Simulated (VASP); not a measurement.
# SmAg under changes of volume

One of the cells (25.272 Å³/atom); the others are scaled copies at fixed shape and fractional positions:

```xyz
2
Lattice="3.6973 0.0000 0.0000 0.0000 3.6973 0.0000 0.0000 0.0000 3.6973" Properties=species:S:1:pos:R:3 pbc="T T T"
Sm    1.8487    1.8487    1.8487
Ag    0.0000    0.0000    0.0000
```

```yaml
Program: VASP 6.6.1
Functional: PBE
Potentials_or_basis: VASP PAW PBE potentials, release 64 (Sm, Ag)
Cutoff: 520 eV
k_mesh: 7 × 7 × 7
Occupations: fermi-dirac, width 0.05 eV
Spin: collinear spin, ferromagnetic start
Starting_moments: "[5.0, 0.0] μB"
```

```tsv
volume (Å³/atom)	energy over the lowest point (meV/atom)	pressure (GPa)	moment (μB per cell)
23.290	87.05	8.8	5.88
23.785	?	?	?
24.281	42.45	5.7	5.89
25.272	14.59	3.3	5.92
25.767	5.81	2.3	5.94
26.263	0.00	1.4	5.97
```

**Question.** What does the run at 23.785 Å³/atom give?

**Answer.** Energy over the lowest point 62.42 meV/atom; pressure 7.2 GPa; moment 5.89 μB per cell.

Worked out: A Birch-Murnaghan fit of order 3 (a polynomial in V^(-2/3)) to the other rows has no minimum within the range. It gives 62.43 meV/atom at 23.785 Å³/atom, against the run's 62.42, and -dE/dV = 7.2 GPa, against 7.2. 

Energies are extrapolated to zero smearing.

Caveats: the magnetic or orbital state may not be the lowest; without U or exact exchange the f levels are misplaced, which can shift volumes.

Run times: 6 timed runs behind this (PBE equation of state; inputs of 2 atoms) needed 1.9 to 2.5 min of wall time each (median 2.4 min), on one MPI rank of Intel Xeon Platinum 8375C (Ice Lake). Launch command: `mpirun -np 1 vasp_std > vasp.out`. The hosts were shared, so the times are rough.
